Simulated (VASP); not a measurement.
# ScF3 in VASP: a series of runs

The runs below take ScF3 through single point, with r2SCAN.

All numbers are computed with VASP 6.6.1; they aren't measurements. Logs are shortened: lines on timing, memory, paths and dates and some standing lists are left out, and cuts for length are marked.

## (1) The cell of the first run

The structure is cubic, space group Pm-3m (No. 221). The conventional cell has a = 4.113 Å, b = 4.113 Å, c = 4.113 Å, α = 90.00°, β = 90.00°, γ = 90.00°. Sc (site symmetry m-3m) has 6 F at 2.06 Å within 2.7 Å. F (site symmetry 4/mmm) has 2 Sc at 2.06 Å within 2.7 Å.

## (2) Single point, r2SCAN (strain +0.025 along x and y, +0.025 along z)

POSCAR reads:

```
ScF3
1.0
    4.1127612500      0.0000000000      0.0000000000
    0.0000000000      4.1127612500      0.0000000000
    0.0000000000      0.0000000000      4.1127612500
Sc F
1 3
Direct
    0.0000000000      0.0000000000      0.0000000000
    0.5000000000      0.0000000000      0.0000000000
    0.0000000000      0.5000000000      0.0000000000
    0.0000000000      0.0000000000      0.5000000000
```

INCAR.step1 reads:

```
  PREC = Accurate
  ENCUT = 520
  ISMEAR = 0
  SIGMA = 0.05
  LREAL = False
  LASPH = True
  NELM = 60
  NBANDS = 24
  GGA = PE
  ALGO = Normal
  EDIFF = 1E-4
  LWAVE = True
  LCHARG = False
```

INCAR.step2 reads:

```
  PREC = Accurate
  ENCUT = 520
  EDIFF = 1E-6
  ISMEAR = 0
  SIGMA = 0.05
  LREAL = False
  LASPH = True
  NELM = 60
  ALGO = Normal
  ISIF = 2
  LWAVE = False
  LCHARG = False
  METAGGA = R2SCAN
  LMIXTAU = True
  NBANDS = 24
  ISTART = 1
```

KPOINTS reads:

```
Automatic mesh
0
Gamma
  6 6 6
```

Potentials or basis: VASP PAW PBE potentials, release 64 (Sc_sv, F).

Command:

```console
$ cat potpaw_PBE.64/Sc_sv/POTCAR potpaw_PBE.64/F/POTCAR > POTCAR
$ cp INCAR.step1 INCAR
$ mpirun -np 1 vasp_std > vasp.out
$ cp INCAR.step2 INCAR
$ mpirun -np 1 vasp_std > vasp.out
```

OUTCAR:

```text
PREC = Accurate
   ENCUT = 520
   EDIFF = 1E-6
   ISMEAR = 0
   LREAL = False
   LASPH = True
   NELM = 60
   ISIF = 2
   METAGGA = R2SCAN
   ISTART = 1

 ion  position               nearest neighbor table
   1  0.000  0.000  0.000-   2 2.06   3 2.06   4 2.06   4 2.06   3 2.06   2 2.06
   2  0.500  0.000  0.000-   1 2.06   1 2.06
   3  0.000  0.500  0.000-   1 2.06   1 2.06
   4  0.000  0.000  0.500-   1 2.06   1 2.06

  LATTYP: Found a simple cubic cell.
 ALAT       =     4.1127612500

  Lattice vectors:

 A1 = (   4.1127612500,   0.0000000000,   0.0000000000)
 A2 = (   0.0000000000,   4.1127612500,   0.0000000000)
 A3 = (   0.0000000000,   0.0000000000,   4.1127612500)

Analysis of symmetry for initial positions (statically):
=====================================================================
 Subroutine PRICEL returns:
 Original cell was already a primitive cell.

 Routine SETGRP: Setting up the symmetry group for a
 simple cubic supercell.

 Subroutine GETGRP returns: Found 48 space group operations
 (whereof 48 operations were pure point group operations)
 out of a pool of 48 trial point group operations.

The static configuration has the point symmetry O_h .

Analysis of symmetry for dynamics (positions and initial velocities):
=====================================================================
 Subroutine PRICEL returns:
 Original cell was already a primitive cell.

 Routine SETGRP: Setting up the symmetry group for a
 simple cubic supercell.

 Subroutine GETGRP returns: Found 48 space group operations
 (whereof 48 operations were pure point group operations)
 out of a pool of 48 trial point group operations.

The dynamic configuration has the point symmetry O_h .

 Subroutine INISYM returns: Found 48 space group operations
 (whereof 48 operations are pure point group operations),
 and found     1 'primitive' translations

----------------------------------------------------------------------------------------

                                     Primitive cell

  volume of cell :      69.5666

  direct lattice vectors                    reciprocal lattice vectors
     4.112761250  0.000000000  0.000000000     0.243145648  0.000000000  0.000000000
     0.000000000  4.112761250  0.000000000     0.000000000  0.243145648  0.000000000
     0.000000000  0.000000000  4.112761250     0.000000000  0.000000000  0.243145648

  length of vectors
     4.112761250  4.112761250  4.112761250     0.243145648  0.243145648  0.243145648

  position of ions in fractional coordinates (direct lattice)
     0.000000000  0.000000000  0.000000000
     0.500000000  0.000000000  0.000000000
     0.000000000  0.500000000  0.000000000
     0.000000000  0.000000000  0.500000000

  ion indices of the primitive-cell ions
   primitive index   ion index
                 1           1
                 2           2
                 3           3
                 4           4

----------------------------------------------------------------------------------------

 KPOINTS: Automatic mesh

Automatic generation of k-mesh.
 Grid dimensions read from file:
 generate k-points for:    6    6    6

 Generating k-lattice:

  Cartesian coordinates                     Fractional coordinates (reciprocal lattice)
     0.040524275  0.000000000  0.000000000     0.166666667  0.000000000  0.000000000
     0.000000000  0.040524275  0.000000000     0.000000000  0.166666667  0.000000000
     0.000000000  0.000000000  0.040524275     0.000000000  0.000000000  0.166666667

  Length of vectors
     0.040524275  0.040524275  0.040524275

  Shift w.r.t. Gamma in fractional coordinates (k-lattice)
     0.000000000  0.000000000  0.000000000

 Subroutine IBZKPT returns following result:
 ===========================================

 Found     20 irreducible k-points:

 Following reciprocal coordinates:
            Coordinates               Weight
  0.000000  0.000000  0.000000      1.000000
  0.166667  0.000000  0.000000      6.000000
  0.333333  0.000000  0.000000      6.000000
  0.500000  0.000000  0.000000      3.000000
  0.166667  0.166667  0.000000     12.000000
  0.333333  0.166667  0.000000     24.000000
[... 12 lines left out ...]
  0.500000  0.500000  0.333333      6.000000
  0.500000  0.500000  0.500000      1.000000
   k-points           NKPTS =     20   k-points in BZ     NKDIM =     20   number of bands    NBANDS=     24
   number of dos      NEDOS =    301   number of ions     NIONS =      4
   total plane-waves  NPLWV =  32768
   dimension x,y,z NGX =    32 NGY =   32 NGZ =   32
   dimension x,y,z NGXF=    64 NGYF=   64 NGZF=   64
   ions per type =               1   3
   NGX,Y,Z   is equivalent  to a cutoff of  12.94, 12.94, 12.94 a.u.
   NGXF,Y,Z  is equivalent  to a cutoff of  25.87, 25.87, 25.87 a.u.
 SYSTEM =  unknown system
   PREC   = accura    normal or accurate (medium, high low for compatibility)
   ISTART =      1    job   : 0-new  1-cont  2-samecut
   ICHARG =      0    charge: 1-file 2-atom 10-const
   ISPIN  =      1    spin polarized calculation?
   LNONCOLLINEAR =      F non collinear calculations
   LSORBIT =      F    spin-orbit coupling
   LASPH  =      T    aspherical Exc in radial PAW
   ENCUT  =  520.0 eV  38.22 Ry    6.18 a.u.   7.65  7.65  7.65*2*pi/ulx,y,z
   NELM   =     60;   NELMIN=  2; NELMDL=  0     # of ELM steps
   EDIFF  = 0.1E-05   stopping-criterion for ELM
   LREAL  =      F    real-space projection
   EDIFFG = 0.1E-04   stopping-criterion for IOM
   NSW    =      0    number of steps for IOM
   IBRION =     -1    ionic relax: 0-MD 1-quasi-New 2-CG
   NFREE  =      0    steps in history (QN), initial steepest desc. (CG)
   ISIF   =      2    stress and relaxation
   ISYM   =      2    0-nonsym 1-usesym 2-fastsym
   POTIM  = 0.5000    time-step for ionic-motion
   TEBEG  =    0.0;   TEEND  =   0.0 temperature during run
   PSTRESS=    0.0 pullay stress
   NELECT =      32.0000    total number of electrons
   NUPDOWN=      -1.0000    fix difference up-down
   EMIN   =  10.00;   EMAX   =-10.00  energy-range for DOS
   EFERMI =   0.00;   METHOD = LEGACY
   ISMEAR =     0;   SIGMA  =   0.05  broadening in eV -4-tet -1-fermi 0-gaus
   EFERMI_NEDOS =   21; number of points for ismear=-14 and -15
   IALGO  =     38    algorithm
   IMIX   =      4    mixing-type and parameters
     AMIX     =   0.40;   BMIX     =  1.00
     AMIX_MAG =   1.60;   BMIX_MAG =  1.00
  volume/ion in A,a.u.               =      17.39       117.36
  Fermi-wavevector in a.u.,A,eV,Ry     =   1.263741  2.388124 21.729058  1.597041
  Thomas-Fermi vector in A             =   2.397082
   LORBIT       =      0    0 simple, 1 ext, 2 COOP (PROOUT), +10 PAW based schemes
   METAGGA = R2SCAN    functional components
   LHFCALC =     F    Hartree Fock is set to
   AEXX    =    0.0000 exact exchange contribution
   IVDW    =     0    specifies the selected vdW correction
   LEPSILON=     F    determine dielectric tensor
   LRPA    =     F    only Hartree local field effects (RPA)
 non-spin polarized calculation
 Gauss-broadening in eV      SIGMA  =   0.05
  energy-cutoff  :      520.00
  volume of cell :       69.57
 maximum number of plane-waves:      1891
 NGX is ok and might be reduce to    32
   NGX = 15   NGY = 15   NGZ = 15

 number of electron      32.0000028 magnetization

 Free energy of the ion-electron system (eV)
  ---------------------------------------------------
  ext. energy  EPLUGINS =         0.00000000
  ---------------------------------------------------
  free energy    TOTEN  =       -37.58564505 eV

  energy without entropy =      -37.58564505  energy(sigma->0) =      -37.58564505

 E-fermi :  -4.1113     XC(G=0):  -8.3081

 val. band max:       -4.3795290032   @ k =   0.5000   0.5000   0.5000
 cond. band min:       2.2891148303   @ k =   0.0000   0.0000   0.0000
 fundamental gap:      6.6686438335
 Fermi energy:        -4.1113227148

 k-point     1 :       0.0000    0.0000    0.0000
  band No.  band energies     occupation
      1     -52.4663      2.00000
      2     -30.1016      2.00000
      3     -30.1016      2.00000
      4     -30.1016      2.00000
      5     -25.4365      2.00000
      6     -25.1988      2.00000
[... 16 lines left out ...]
     23      12.3933      0.00000
     24      12.3933      0.00000

 k-point     2 :       0.1667    0.0000    0.0000
  band No.  band energies     occupation
      1     -52.4655      2.00000
      2     -30.1942      2.00000
      3     -30.1009      2.00000
      4     -30.1009      2.00000
      5     -25.3898      2.00000
      6     -25.1977      2.00000
[... 16 lines left out ...]
     23      10.7022      0.00000
     24      12.6522      0.00000

 k-point     3 :       0.3333    0.0000    0.0000
  band No.  band energies     occupation
      1     -52.4638      2.00000
      2     -30.3648      2.00000
      3     -30.0995      2.00000
      4     -30.0995      2.00000
      5     -25.3601      2.00000
      6     -25.1960      2.00000
[... 16 lines left out ...]
     23       8.8599      0.00000
     24      13.2466      0.00000

 k-point     4 :       0.5000    0.0000    0.0000
  band No.  band energies     occupation
      1     -52.4630      2.00000
      2     -30.4439      2.00000
      3     -30.0988      2.00000
      4     -30.0988      2.00000
      5     -25.3539      2.00000
      6     -25.1948      2.00000
[... 16 lines left out ...]
     23       7.7019      0.00000
     24      13.5999      0.00000

 k-point     5 :       0.1667    0.1667    0.0000
  band No.  band energies     occupation
      1     -52.4646      2.00000
      2     -30.1943      2.00000
      3     -30.1926      2.00000
      4     -30.1002      2.00000
      5     -25.3319      2.00000
      6     -25.1055      2.00000
[... 16 lines left out ...]
     23      10.8232      0.00000
     24      11.0310      0.00000

 k-point     6 :       0.3333    0.1667    0.0000
  band No.  band energies     occupation
      1     -52.4630      2.00000
      2     -30.3640      2.00000
      3     -30.1919      2.00000
      4     -30.0988      2.00000
      5     -25.3026      2.00000
      6     -25.0769      2.00000
[... 16 lines left out ...]
     23       9.0741      0.00000
     24      11.5420      0.00000
[... 271 lines left out ...]
 k-point    17 :       0.3333    0.3333    0.3333
  band No.  band energies     occupation
      1     -52.4588      2.00000
      2     -30.3610      2.00000
      3     -30.3590      2.00000
      4     -30.3590      2.00000
      5     -24.7944      2.00000
      6     -24.7339      2.00000
[... 16 lines left out ...]
     23       9.8672      0.00000
     24      10.5586      0.00000

 k-point    18 :       0.5000    0.3333    0.3333
  band No.  band energies     occupation
      1     -52.4579      2.00000
      2     -30.4386      2.00000
      3     -30.3595      2.00000
      4     -30.3581      2.00000
      5     -24.7735      2.00000
      6     -24.7328      2.00000
[... 16 lines left out ...]
     23       9.3831      0.00000
     24      10.2859      0.00000

 k-point    19 :       0.5000    0.5000    0.3333
  band No.  band energies     occupation
      1     -52.4571      2.00000
      2     -30.4377      2.00000
      3     -30.4377      2.00000
      4     -30.3579      2.00000
      5     -24.7522      2.00000
      6     -24.5848      2.00000
[... 16 lines left out ...]
     23      10.0548      0.00000
     24      10.0548      0.00000

 k-point    20 :       0.5000    0.5000    0.5000
  band No.  band energies     occupation
      1     -52.4563      2.00000
      2     -30.4369      2.00000
      3     -30.4369      2.00000
      4     -30.4369      2.00000
      5     -24.5840      2.00000
      6     -24.5840      2.00000
[... 16 lines left out ...]
     23      11.2766      0.00000
     24      11.2766      0.00000

------------------------ aborting loop because EDIFF is reached ----------------------------------------

  FORCE on cell =-STRESS in cart. coord.  units (eV):
  Direction    XX          YY          ZZ          XY          YZ          ZX
  --------------------------------------------------------------------------------------
  -------------------------------------------------------------------------------------
  Total       -1.9961178     -1.9961178     -1.9961178      0.0000000      0.0000000     -0.0000000
  in kB      -45.9723021    -45.9723021    -45.9723021      0.0000000      0.0000000     -0.0000000
  external PRESSURE =     -45.9723021 kB  Pullay stress =       0.0000000 kB

 VOLUME and BASIS-vectors are now :
 -----------------------------------------------------------------------------
  energy-cutoff  :      520.00
  volume of cell :       69.57
      direct lattice vectors                 reciprocal lattice vectors
     4.112761250  0.000000000  0.000000000     0.243145648  0.000000000  0.000000000
     0.000000000  4.112761250  0.000000000     0.000000000  0.243145648  0.000000000
     0.000000000  0.000000000  4.112761250     0.000000000  0.000000000  0.243145648

 POSITION                                       TOTAL-FORCE (eV/Angst)
 -----------------------------------------------------------------------------------
      0.00000      0.00000      0.00000         0.000000      0.000000      0.000000
      2.05638      0.00000      0.00000         0.000000      0.000000      0.000000
      0.00000      2.05638      0.00000         0.000000      0.000000      0.000000
      0.00000      0.00000      2.05638         0.000000      0.000000      0.000000
 -----------------------------------------------------------------------------------
    total drift:                                0.000000      0.000000     -0.000000

  FREE ENERGIE OF THE ION-ELECTRON SYSTEM (eV)
  ---------------------------------------------------
  free  energy   TOTEN  =       -37.5856450450 eV

  energy  without entropy=      -37.5856450450  energy(sigma->0) =      -37.58564505
```

Wall time 2.5 min (1 thread of Intel Xeon 8259CL, shared host); peak memory 0.19 GiB.

What came out:

```yaml
Free_energy: -37.5856 eV
Pressure: -4.6 GPa
Band_gap_on_the_k_mesh: 6.67 eV (least direct gap 7.17 eV)
```

Caveat: the cell differs from its parent crystal (strain +0.025 along x and y, +0.025 along z); the cell stands under tension; the PAW data sets were made with another functional, which shifts forces and pressure a little.

## (3) Single point, r2SCAN (strain +0.050 along x and y, +0.050 along z)

POSCAR reads:

```
ScF3
1.0
    4.2130725000      0.0000000000      0.0000000000
    0.0000000000      4.2130725000      0.0000000000
    0.0000000000      0.0000000000      4.2130725000
Sc F
1 3
Direct
    0.0000000000      0.0000000000      0.0000000000
    0.5000000000      0.0000000000      0.0000000000
    0.0000000000      0.5000000000      0.0000000000
    0.0000000000      0.0000000000      0.5000000000
```

INCAR.step1 reads:

```
SYSTEM = ScF3
  PREC = Accurate
  ENCUT = 520
  ISMEAR = 0
  SIGMA = 0.05
  LREAL = .FALSE.
  LASPH = .TRUE.
  NELM = 80
  NBANDS = 24
  GGA = PE
  ALGO = Normal
  EDIFF = 1E-4
  LWAVE = .TRUE.
  LCHARG = .FALSE.
```

INCAR.step2 reads:

```
SYSTEM = ScF3
  PREC = Accurate
  ENCUT = 520
  EDIFF = 1E-6
  ISMEAR = 0
  SIGMA = 0.05
  LREAL = .FALSE.
  LASPH = .TRUE.
  NELM = 80
  ALGO = Normal
  ISIF = 2
  LWAVE = .FALSE.
  LCHARG = .FALSE.
  METAGGA = R2SCAN
  LMIXTAU = .TRUE.
  NBANDS = 24
  ISTART = 1
```

KPOINTS reads:

```
Automatic mesh
0
G
  6 6 6
  0 0 0
```

Potentials or basis: VASP PAW PBE potentials, release 64 (Sc_sv, F).

Command:

```console
$ cat potpaw_PBE.64/Sc_sv/POTCAR potpaw_PBE.64/F/POTCAR > POTCAR
$ cp INCAR.step1 INCAR
$ mpirun -np 1 vasp_std > vasp.out
$ cp INCAR.step2 INCAR
$ mpirun -np 1 vasp_std > vasp.out
```

Wall time 2.6 min (1 thread of Intel Xeon 8259CL, shared host); peak memory 0.2 GiB.

The run converged. Its results:

```yaml
Free_energy: -37.3635 eV
Pressure: -9.3 GPa
Band_gap_on_the_k_mesh: 6.25 eV (least direct gap 6.71 eV)
```

Levels at points of the mesh, in eV from the valence-band top:
| k point | band 14 | band 15 | band 16 | band 17 | band 18 | band 19 |
| --- | --- | --- | --- | --- | --- | --- |
| (0.00, 0.00, 0.00) | -0.46 | -0.46 | -0.46 | 6.25 | 6.25 | 6.25 |
| (0.50, 0.00, 0.00) | -0.54 | -0.46 | -0.46 | 6.27 | 6.88 | 6.88 |
| (0.50, 0.50, 0.00) | -0.74 | -0.74 | 0.00 | 6.91 | 6.91 | 7.38 |
| (0.50, 0.50, 0.50) | 0.00 | 0.00 | 0.00 | 7.41 | 7.41 | 7.41 |

Caveat: the cell differs from its parent crystal (strain +0.050 along x and y, +0.050 along z); the cell stands under tension; the PAW data sets were made with another functional, which shifts forces and pressure a little. A k mesh can miss the band edges.

## (4) Single point, r2SCAN (strain -0.050 along x and y, -0.025 along z)

POSCAR reads:

```
ScF3
1.0
    3.8118275000      0.0000000000      0.0000000000
    0.0000000000      3.8118275000      0.0000000000
    0.0000000000      0.0000000000      3.9121387500
Sc F
1 3
Direct
    0.0000000000      0.0000000000      0.0000000000
    0.5000000000      0.0000000000      0.0000000000
    0.0000000000      0.5000000000      0.0000000000
    0.0000000000      0.0000000000      0.5000000000
```

INCAR.step1 reads:

```
SYSTEM = ScF3
PREC = Accurate
ENCUT = 520
ISMEAR = 0
SIGMA = 0.05
LREAL = .FALSE.
LASPH = .TRUE.
NELM = 80
NBANDS = 24
GGA = PE
ALGO = Normal
EDIFF = 1E-4
LWAVE = .TRUE.
LCHARG = .FALSE.
```

INCAR.step2 reads:

```
SYSTEM = ScF3
PREC = Accurate
ENCUT = 520
EDIFF = 1E-6
ISMEAR = 0
SIGMA = 0.05
LREAL = .FALSE.
LASPH = .TRUE.
NELM = 80
ALGO = Normal
ISIF = 2
LWAVE = .FALSE.
LCHARG = .TRUE.
METAGGA = R2SCAN
LMIXTAU = .TRUE.
LELF = .TRUE.
LVHAR = .TRUE.
NBANDS = 24
ISTART = 1
```

KPOINTS reads:

```
regular mesh
0
G
  6 6 6
  0 0 0
```

Command:

```console
$ cat potpaw_PBE.64/Sc_sv/POTCAR potpaw_PBE.64/F/POTCAR > POTCAR
$ cp INCAR.step1 INCAR
$ mpirun -np 1 vasp_std > vasp.out
$ cp INCAR.step2 INCAR
$ mpirun -np 1 vasp_std > vasp.out
```

Run time: 4.4 min. Hardware: 1 thread of Intel Xeon 8259CL, shared host; peak memory 0.2 GiB.

It converged, with:

```
Free energy            : -37.0677 eV
Pressure               : 20.6 GPa
Band gap on the k mesh : 7.73 eV (least direct gap 8.22 eV)
```

Stress tensor (GPa, compression positive):
```
23.98  0.00  0.00
 0.00 23.98  0.00
 0.00  0.00 13.78
```

Levels at points of the mesh, in eV from the valence-band top:
| k point | band 13 | band 14 | band 15 | band 16 | band 17 | band 18 | band 19 | band 20 |
| --- | --- | --- | --- | --- | --- | --- | --- | --- |
| (0.00, 0.00, 0.00) | -0.75 | -0.52 | -0.49 | -0.49 | 7.73 | 7.74 | 7.74 | 8.82 |
| (0.50, 0.00, 0.00) | -1.37 | -0.83 | -0.60 | -0.48 | 7.80 | 8.92 | 8.93 | 9.91 |
| (0.50, 0.50, 0.00) | -1.00 | -0.96 | -0.96 | -0.14 | 8.99 | 8.99 | 9.81 | 10.68 |
| (0.00, 0.00, 0.50) | -1.14 | -1.01 | -0.68 | -0.68 | 7.78 | 8.76 | 8.76 | 10.08 |
| (0.50, 0.00, 0.50) | -1.28 | -1.13 | -1.11 | -0.01 | 8.82 | 8.97 | 9.68 | 10.90 |
| (0.50, 0.50, 0.50) | -2.68 | -0.13 | 0.00 | 0.00 | 9.76 | 9.76 | 9.88 | 12.47 |

Caveat: the cell differs from its parent crystal (strain -0.050 along x and y, -0.025 along z); the stress differs along the axes, from 14 to 24 GPa; the PAW data sets were made with another functional, which shifts forces and pressure a little. A k mesh can miss the band edges.

(Part 1 of 2 ends here.)
